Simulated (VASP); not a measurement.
Gd3TlC:

```
Tl Gd C
1.0
     4.96837    0.00000    0.00000
     0.00000    4.96837    0.00000
     0.00000    0.00000    4.96837
Tl Gd C
1 3 1
Direct
  0.50000 0.50000 0.50000
  0.00000 0.00000 0.50000
  0.00000 0.50000 0.00000
  0.50000 0.00000 0.00000
  0.00000 0.00000 0.00000
```

The cell comes from a database or a generator and needn't be the stable form of this composition.

Base run:

| Item | Value |
| --- | --- |
| Program | VASP 6.6.1 |
| Functional | PBE |
| Potentials or basis | VASP PAW PBE potentials, release 64 (Tl, Gd, C) |
| Cutoff | 500 eV |
| k mesh | 6 × 6 × 6 |
| Occupations | gaussian, width 0.02 eV |
| Spin | collinear spin, ferromagnetic start |
| Starting moments | [0.0, 7.0, 7.0, 7.0, 0.0] μB |

Its results: pressure -1.2 GPa; net moment 21.20 μB per cell; site moments Tl -0.06; Gd +6.83; C -0.11 μB.

**Question.** The run is repeated on the same cell with these changes: further incar settings from ALGO = Normal; EDIFF = 1.00e-06 to ALGO = Normal; EDIFF = 1e-06; NBANDS = 42. What comes out?

**Answer.** Pressure 0.5 GPa; net moment 21.26 μB per cell; site moments Tl -0.07; Gd +6.82; C -0.11 μB.

Run times: of two timed runs behind this (PBE single point; inputs of 5 atoms), the shorter took 7.8 min of wall time and the longer 13 min, on one MPI rank of Intel Xeon 6975P-C (Granite Rapids). Launch command of the longer: `mpirun -np 1 vasp_std > vasp.out`. The hosts were shared with other jobs, which can slow a run.
